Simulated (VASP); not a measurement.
**Results of a VASP single-point calculation on CaHCl (strained measured structure)**

POSCAR

```
Ca H  Cl
 1.0000000000000000
     3.9467483835000001    0.0000000000000000    0.0000000000000000
     0.0000000000000000    3.9467483835000001    0.0000000000000000
     0.0000000000000000    0.0000000000000000    6.5212989639999996
 Ca  H   Cl
   2   2   2
Cartesian
 -0.0000000000000000  1.9733741917499998  1.2735796701737849
  1.9733741917499998  0.0000000000000000  5.2477192938262158
 -0.0000000000000000 -0.0000000000000000  0.0000000000000000
  1.9733741917499998  1.9733741917499998  0.0000000000000000
  0.0000000000000000  1.9733741917499998  4.2326016205402786
  1.9733741917499998 -0.0000000000000000  2.2886973434597202
```

- gap between bands v and c: 4.45 eV
- least direct gap: 4.48 eV

Band v is the last that the valence electrons fill when counted band by band, and c is the next. Levels in eV from the top of v:

```
point    v−1      v     c   c+1
    Γ  -1.21  -0.06  4.98  5.55
    X  -0.20  -0.20  5.70  5.70
    M  -0.85  -0.85  5.08  5.08
    Z  -0.20  -0.03  4.45  5.39
    R  -0.59  -0.59  5.93  5.93
    A  -0.51  -0.51  6.11  6.11
```

Problem. Which of these levels of theory gave these results?
A. PBE
B. HSE06
C. PBE0
D. LDA
E. PBEsol
F. r²SCAN
G. PBE with spin–orbit coupling

Solution. F.

The INCAR was:

```
PREC = Accurate
LASPH = .TRUE.
LREAL = .FALSE.
SIGMA = 0.01
NSW = 0
NBANDS = 27
NELM = 120
LWAVE = .FALSE.
EDIFF = 1E-7
IBRION = -1
ALGO = Normal
METAGGA = R2SCAN
ISMEAR = 0
ISIF = 2
LCHARG = .FALSE.
ENCUT = 520
```

Run time: the r2SCAN single point behind this (6 atoms in its input) took 3.9 min of wall time on one MPI rank of Intel Xeon Platinum 8488C. Launch command: `mpirun -np 1 vasp_std`. The host was shared with other jobs.
